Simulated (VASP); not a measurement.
# YbRh (Pm-3m) in VASP: a series of runs

YbRh is run at these levels: LDA; tasks: relaxation of cell and atoms.

All numbers are computed with VASP 6.6.1; they aren't measurements. Logs are shortened: lines on timing, memory, paths and dates and some standing lists are left out, and cuts for length are marked.

### 1 The cell of the first run

It takes space group Pm-3m (No. 221, cubic). The conventional cell has a = 3.321 Å, b = 3.321 Å, c = 3.321 Å, α = 90.00°, β = 90.00°, γ = 90.00°. Yb (site symmetry m-3m) has 8 Rh at 2.88 Å and 6 Yb at 3.32 Å within 3.8 Å. Within 3.8 Å of Rh (site symmetry m-3m) lie 8 Yb at 2.88 Å and 6 Rh at 3.32 Å.

### 2 Relaxation of cell and atoms, LDA, target pressure -2 GPa, at which the enthalpy is minimised

Contents of INCAR:

```
SYSTEM = YbRh
ALGO = Normal
EDIFF = 1E-6
EDIFFG = -0.03
ENCUT = 600
GGA = CA
IBRION = 2
ISIF = 3
ISMEAR = -1
LASPH = .TRUE.
LCHARG = .FALSE.
LREAL = .FALSE.
LWAVE = .FALSE.
NELM = 100
NSW = 80
PREC = Accurate
PSTRESS = -20.0
SIGMA = 0.1
```

Contents of KPOINTS:

```
k-points
0
G
  8 8 8
  0 0 0
```

Contents of POSCAR:

```
YbRh
1.0
    3.3207540000      0.0000000000      0.0000000000
    0.0000000000      3.3207540000      0.0000000000
    0.0000000000      0.0000000000      3.3207540000
Yb Rh
1 1
Direct
    0.5000000000      0.5000000000      0.5000000000
    0.0000000000      0.0000000000      0.0000000000
```

Potentials or basis: VASP PAW PBE potentials, release 64 (Yb, Rh_pv).

On the command line:

```sh
$ cat potpaw_PBE.64/Yb/POTCAR potpaw_PBE.64/Rh_pv/POTCAR > POTCAR
$ mpirun -np 1 vasp_std > vasp.out
```

OUTCAR:

```text
SYSTEM = YbRh
   EDIFF = 1E-6
   EDIFFG = -0.03
   ENCUT = 600
   GGA = CA
   IBRION = 2
   ISIF = 3
   ISMEAR = -1
   LASPH = .TRUE.
   LREAL = .FALSE.
   NELM = 100
   NSW = 80
   PREC = Accurate
   PSTRESS = -20.0

 ion  position               nearest neighbor table
   1  0.500  0.500  0.500-   2 2.88   2 2.88   2 2.88   2 2.88   2 2.88   2 2.88   2 2.88   2 2.88

   2  0.000  0.000  0.000-   1 2.88   1 2.88   1 2.88   1 2.88   1 2.88   1 2.88   1 2.88   1 2.88

  LATTYP: Found a simple cubic cell.
 ALAT       =     3.3207540000

  Lattice vectors:

 A1 = (   3.3207540000,   0.0000000000,   0.0000000000)
 A2 = (   0.0000000000,   3.3207540000,   0.0000000000)
 A3 = (   0.0000000000,   0.0000000000,   3.3207540000)

Analysis of symmetry for initial positions (statically):
=====================================================================
 Subroutine PRICEL returns:
 Original cell was already a primitive cell.

 Routine SETGRP: Setting up the symmetry group for a
 simple cubic supercell.

 Subroutine GETGRP returns: Found 48 space group operations
 (whereof 48 operations were pure point group operations)
 out of a pool of 48 trial point group operations.

The static configuration has the point symmetry O_h .

Analysis of symmetry for dynamics (positions and initial velocities):
=====================================================================
 Subroutine PRICEL returns:
 Original cell was already a primitive cell.

 Routine SETGRP: Setting up the symmetry group for a
 simple cubic supercell.

 Subroutine GETGRP returns: Found 48 space group operations
 (whereof 48 operations were pure point group operations)
 out of a pool of 48 trial point group operations.

The dynamic configuration has the point symmetry O_h .

 Subroutine INISYM returns: Found 48 space group operations
 (whereof 48 operations are pure point group operations),
 and found     1 'primitive' translations

----------------------------------------------------------------------------------------

                                     Primitive cell

  volume of cell :      36.6193

  direct lattice vectors                    reciprocal lattice vectors
     3.320754000  0.000000000  0.000000000     0.301136429  0.000000000  0.000000000
     0.000000000  3.320754000  0.000000000     0.000000000  0.301136429  0.000000000
     0.000000000  0.000000000  3.320754000     0.000000000  0.000000000  0.301136429

  length of vectors
     3.320754000  3.320754000  3.320754000     0.301136429  0.301136429  0.301136429

  position of ions in fractional coordinates (direct lattice)
     0.500000000  0.500000000  0.500000000
     0.000000000  0.000000000  0.000000000

  ion indices of the primitive-cell ions
   primitive index   ion index
                 1           1
                 2           2

----------------------------------------------------------------------------------------

 KPOINTS: k-points

Automatic generation of k-mesh.
 Grid dimensions read from file:
 generate k-points for:    8    8    8

 Generating k-lattice:

  Cartesian coordinates                     Fractional coordinates (reciprocal lattice)
     0.037642054  0.000000000  0.000000000     0.125000000  0.000000000  0.000000000
     0.000000000  0.037642054  0.000000000     0.000000000  0.125000000  0.000000000
     0.000000000  0.000000000  0.037642054     0.000000000  0.000000000  0.125000000

  Length of vectors
     0.037642054  0.037642054  0.037642054

  Shift w.r.t. Gamma in fractional coordinates (k-lattice)
     0.000000000  0.000000000  0.000000000

 Subroutine IBZKPT returns following result:
 ===========================================

 Found     35 irreducible k-points:

 Following reciprocal coordinates:
            Coordinates               Weight
  0.000000  0.000000  0.000000      1.000000
  0.125000  0.000000  0.000000      6.000000
  0.250000  0.000000  0.000000      6.000000
  0.375000  0.000000  0.000000      6.000000
  0.500000  0.000000  0.000000      3.000000
  0.125000  0.125000  0.000000     12.000000
[... 16 lines left out ...]
  0.375000  0.375000  0.125000     24.000000
  0.500000  0.375000  0.125000     24.000000
 [... further k-points ...]
   k-points           NKPTS =     35   k-points in BZ     NKDIM =     35   number of bands    NBANDS=     23
   number of dos      NEDOS =    301   number of ions     NIONS =      2
   total plane-waves  NPLWV =  21952
   dimension x,y,z NGX =    28 NGY =   28 NGZ =   28
   dimension x,y,z NGXF=    56 NGYF=   56 NGZF=   56
   ions per type =               1   1
   NGX,Y,Z   is equivalent  to a cutoff of  14.02, 14.02, 14.02 a.u.
   NGXF,Y,Z  is equivalent  to a cutoff of  28.04, 28.04, 28.04 a.u.
 SYSTEM =  YbRh
   PREC   = accura    normal or accurate (medium, high low for compatibility)
   ISTART =      0    job   : 0-new  1-cont  2-samecut
   ICHARG =      2    charge: 1-file 2-atom 10-const
   ISPIN  =      1    spin polarized calculation?
   LNONCOLLINEAR =      F non collinear calculations
   LSORBIT =      F    spin-orbit coupling
   LASPH  =      T    aspherical Exc in radial PAW
   ENCUT  =  600.0 eV  44.10 Ry    6.64 a.u.   6.63  6.63  6.63*2*pi/ulx,y,z
   NELM   =    100;   NELMIN=  2; NELMDL= -5     # of ELM steps
   EDIFF  = 0.1E-05   stopping-criterion for ELM
   LREAL  =      F    real-space projection
   EDIFFG = -.3E-01   stopping-criterion for IOM
   NSW    =     80    number of steps for IOM
   IBRION =      2    ionic relax: 0-MD 1-quasi-New 2-CG
   NFREE  =      1    steps in history (QN), initial steepest desc. (CG)
   ISIF   =      3    stress and relaxation
   ISYM   =      2    0-nonsym 1-usesym 2-fastsym
   POTIM  = 0.5000    time-step for ionic-motion
   TEBEG  =    0.0;   TEEND  =   0.0 temperature during run
   PSTRESS=  -20.0 pullay stress
   NELECT =      39.0000    total number of electrons
   NUPDOWN=      -1.0000    fix difference up-down
   EMIN   =  10.00;   EMAX   =-10.00  energy-range for DOS
   EFERMI =   0.00;   METHOD = LEGACY
   ISMEAR =    -1;   SIGMA  =   0.10  broadening in eV -4-tet -1-fermi 0-gaus
   EFERMI_NEDOS =   21; number of points for ismear=-14 and -15
   IALGO  =     38    algorithm
   IMIX   =      4    mixing-type and parameters
     AMIX     =   0.40;   BMIX     =  1.00
     AMIX_MAG =   1.60;   BMIX_MAG =  1.00
  volume/ion in A,a.u.               =      18.31       123.56
  Fermi-wavevector in a.u.,A,eV,Ry     =   1.671833  3.159307 38.028650  2.795027
  Thomas-Fermi vector in A             =   2.757087
   LORBIT       =      0    0 simple, 1 ext, 2 COOP (PROOUT), +10 PAW based schemes
   GGA     = CA    functional components
   LHFCALC =     F    Hartree Fock is set to
   AEXX    =    0.0000 exact exchange contribution
   IVDW    =     0    specifies the selected vdW correction
   LEPSILON=     F    determine dielectric tensor
   LRPA    =     F    only Hartree local field effects (RPA)
 conjugate gradient relaxation of ions
 non-spin polarized calculation
  energy-cutoff  :      600.00
  volume of cell :       36.62
 maximum number of plane-waves:      1236
 NGX is ok and might be reduce to    28
   NGX = 13   NGY = 13   NGZ = 13

--------------------------------------- Ionic step        1  -------------------------------------------

 number of electron      39.0000004 magnetization

 Free energy of the ion-electron system (eV)
  ---------------------------------------------------
  ext. energy  EPLUGINS =         0.00000000
  ---------------------------------------------------
  free energy    TOTEN  =       -14.16520201 eV

  energy without entropy =      -14.00233486  energy(sigma->0) =      -14.08376843

------------------------ aborting loop because EDIFF is reached ----------------------------------------

  FORCE on cell =-STRESS in cart. coord.  units (eV):
  Direction    XX          YY          ZZ          XY          YZ          ZX
  --------------------------------------------------------------------------------------
  -------------------------------------------------------------------------------------
  Total       -0.7384427     -0.7384427     -0.7384427      0.0000000      0.0000000      0.0000000
  in kB      -32.3085339    -32.3085339    -32.3085339      0.0000000      0.0000000      0.0000000
  external PRESSURE =     -12.3085339 kB  Pullay stress =     -20.0000000 kB
[... 61 lines left out ...]
  enthalpy is  TOTEN    =       -14.6209739637 eV   P V=       -0.4478763846

--------------------------------------- Ionic step        3  -------------------------------------------

 number of electron      39.0000004 magnetization

 Free energy of the ion-electron system (eV)
  ---------------------------------------------------
  ext. energy  EPLUGINS =         0.00000000
  ---------------------------------------------------
  free energy    TOTEN  =       -14.16932586 eV

  energy without entropy =      -14.00732406  energy(sigma->0) =      -14.08832496

 E-fermi :   5.6330     XC(G=0): -12.9820

 val. band max:        5.6224285493   @ k =   0.5000   0.0000   0.0000
 cond. band min:       5.6524818491   @ k =   0.3750   0.3750   0.1250
 fundamental gap:      0.0300532998
 Fermi energy:         5.6330272747

 k-point     1 :       0.0000    0.0000    0.0000
  band No.  band energies     occupation
      1     -45.2076      2.00000
      2     -39.8246      2.00000
      3     -39.8246      2.00000
      4     -39.8246      2.00000
      5     -17.4274      2.00000
      6     -17.4274      2.00000
[... 613 lines left out ...]
     22       8.3867      0.00000
     23      10.1192      0.00000

 [... further k-points ...]

------------------------ aborting loop because EDIFF is reached ----------------------------------------

  FORCE on cell =-STRESS in cart. coord.  units (eV):
  Direction    XX          YY          ZZ          XY          YZ          ZX
  --------------------------------------------------------------------------------------
  -------------------------------------------------------------------------------------
  Total       -0.4509224     -0.4509224     -0.4509224     -0.0000000     -0.0000000     -0.0000000
  in kB      -19.8758238    -19.8758238    -19.8758238     -0.0000000     -0.0000000     -0.0000000
  external PRESSURE =       0.1241762 kB  Pullay stress =     -20.0000000 kB
[... 17 lines left out ...]
  FREE ENERGIE OF THE ION-ELECTRON SYSTEM (eV)
  ---------------------------------------------------
  free  energy   TOTEN  =       -14.1693258559 eV

  energy  without entropy=      -14.0073240592  energy(sigma->0) =      -14.08832496

  enthalpy is  TOTEN    =       -14.6230654432 eV   P V=       -0.4537395873

 reached required accuracy - stopping structural energy minimisation
```

Wall time 4.8 min (1 thread of Intel Xeon 8259CL, shared host); peak memory 0.19 GiB.

Results:

```
Free energy                                                : -14.1693 eV
Relaxed volume                                             : 18.17 Å³/atom
Relaxed cell                                               : a = 3.313 Å, b = 3.313 Å, c = 3.313 Å, α = 90.00°, β = 90.00°, γ = 90.00°
Space group after relaxing (to 0.1 Å)                      : Pm-3m (No. 221)
Energy change on relaxing (the run minimises the enthalpy) : -2.1 meV/atom
Ionic steps                                                : 3
Pressure after relaxing                                    : -2.0 GPa
Band gap on the k mesh                                     : zero (an odd number of electrons rules out a gap without spin polarisation)
```

Step by step:
| step | energy change (eV) | largest force (eV/Å) | pressure (GPa) | volume (Å³) |
| --- | --- | --- | --- | --- |
| 1 | 0.0000 | 0.0000 | -3.23 | 36.62 |
| 2 | -0.0079 | 0.0000 | -0.53 | 35.88 |
| 3 | -0.0041 | 0.0000 | -1.99 | 36.35 |

Final structure:
```yaml
crystal:
  lattice:
    - [3.31255, 0.00000, 0.00000]
    - [0.00000, 3.31255, 0.00000]
    - [0.00000, 0.00000, 3.31255]
  atoms:
    - { symbol: Yb, position: [0.50000, 0.50000, 0.50000] }
    - { symbol: Rh, position: [0.00000, 0.00000, 0.00000] }
```

Levels at points of the mesh, in eV from the Fermi level:
| k point | band 18 | band 19 | band 20 | band 21 | band 22 | band 23 |
| --- | --- | --- | --- | --- | --- | --- |
| (0.00, 0.00, 0.00) | -0.48 | -0.48 | -0.47 | 3.57 | 3.57 | 8.31 |
| (0.50, 0.00, 0.00) | -0.19 | -0.19 | -0.01 | 1.14 | 1.56 | 3.77 |
| (0.50, 0.50, 0.00) | -0.38 | -0.32 | 0.94 | 2.64 | 2.64 | 4.26 |
| (0.50, 0.50, 0.50) | -0.27 | -0.27 | -0.20 | -0.20 | -0.20 | 6.46 |

Caveat: the cell is relaxed towards a set pressure, so the run minimises the enthalpy, not the energy; the PAW data sets were made with another functional, which shifts forces and pressure a little; spin-orbit coupling is left out, which moves the levels of the heavy elements.

[end of part 1 of 2]

The gap in the log of VASP goes by the Fermi energy; the results here count the filled bands.